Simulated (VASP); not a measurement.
# GaTc: single point with PBEsol

The system is GaTc.

```
CELL_PARAMETERS angstrom
5.71774 0.00000 0.00000
-2.85887 4.95171 0.00000
0.00000 0.00000 4.07629
ATOMIC_POSITIONS crystal
Ga 0.32788 0.17176 0.50309
Ga 0.34790 0.68455 0.49336
Ga 0.83568 0.16928 0.50001
Ga 0.82797 0.64770 0.52129
Tc 0.17940 0.32957 0.00290
Tc 0.15474 0.82834 0.00102
Tc 0.67202 0.33684 0.98872
Tc 0.65616 0.83387 0.99471
```

```yaml
Program: VASP 6.6.1
Task: single point
Functional: PBEsol
Potentials_or_basis: VASP PAW PBE potentials, release 64 (Ga_d, Tc_pv)
Cutoff: 400 eV
k_mesh: 2 × 2 × 2
Occupations: fermi-dirac, width 0.1 eV
Spin: no spin polarisation
```

- Pressure: -0.7 GPa
- Largest force: 1.683 eV/Å
- Band gap on the k mesh: zero (bands 52 and 53 overlap by 0.48 eV)

Forces on the atoms (eV/Å):
```
Ga   0.096 -0.334 -0.252
Ga  -0.310 -0.259  0.262
Ga   0.213 -0.102 -0.255
Ga  -0.056  0.632 -1.558
Tc  -0.434  0.206 -0.211
Tc   0.219  0.231  0.181
Tc  -0.247 -0.372  1.426
Tc   0.519 -0.001  0.407
```

Stress tensor (GPa, compression positive):
```
-11.08   0.11   0.24
  0.11 -10.92  -0.50
  0.24  -0.50  19.91
```

Levels at points of the mesh, in eV from the Fermi level:
```tsv
k point	band 47	band 48	band 49	band 50	band 51	band 52	band 53	band 54	band 55	band 56
(0.00, 0.00, 0.00)	-1.44	-1.35	-0.81	0.15	0.17	0.19	0.84	0.86	2.29	2.35
(0.50, 0.00, 0.00)	-1.87	-1.86	-1.08	-0.82	0.06	0.16	0.49	0.53	1.22	1.32
(0.00, 0.50, 0.00)	-1.94	-1.90	-1.17	-0.66	0.16	0.23	0.47	0.51	1.19	1.29
(0.50, 0.50, 0.00)	-1.92	-1.80	-0.97	-0.90	0.03	0.21	0.47	0.52	1.21	1.31
(0.00, 0.00, 0.50)	-0.59	-0.57	-0.55	-0.32	-0.29	-0.24	0.60	0.66	0.69	0.72
(0.50, 0.00, 0.50)	-1.05	-0.97	-0.76	-0.67	-0.59	-0.40	-0.21	-0.04	0.00	0.05
(0.00, 0.50, 0.50)	-1.04	-0.97	-0.78	-0.69	-0.63	-0.40	-0.25	-0.04	0.03	0.07
(0.50, 0.50, 0.50)	-1.04	-0.96	-0.77	-0.70	-0.50	-0.48	-0.16	-0.09	0.00	0.06
```

Run time: 97 s on 1 thread of Intel(R) Xeon(R) Platinum 8488C (Sapphire Rapids), on a shared host, peak memory 0.2 GiB.

Caveat: the k points lie up to 0.77 Å⁻¹ apart; the PAW data sets were made with another functional, which shifts forces and pressure a little.
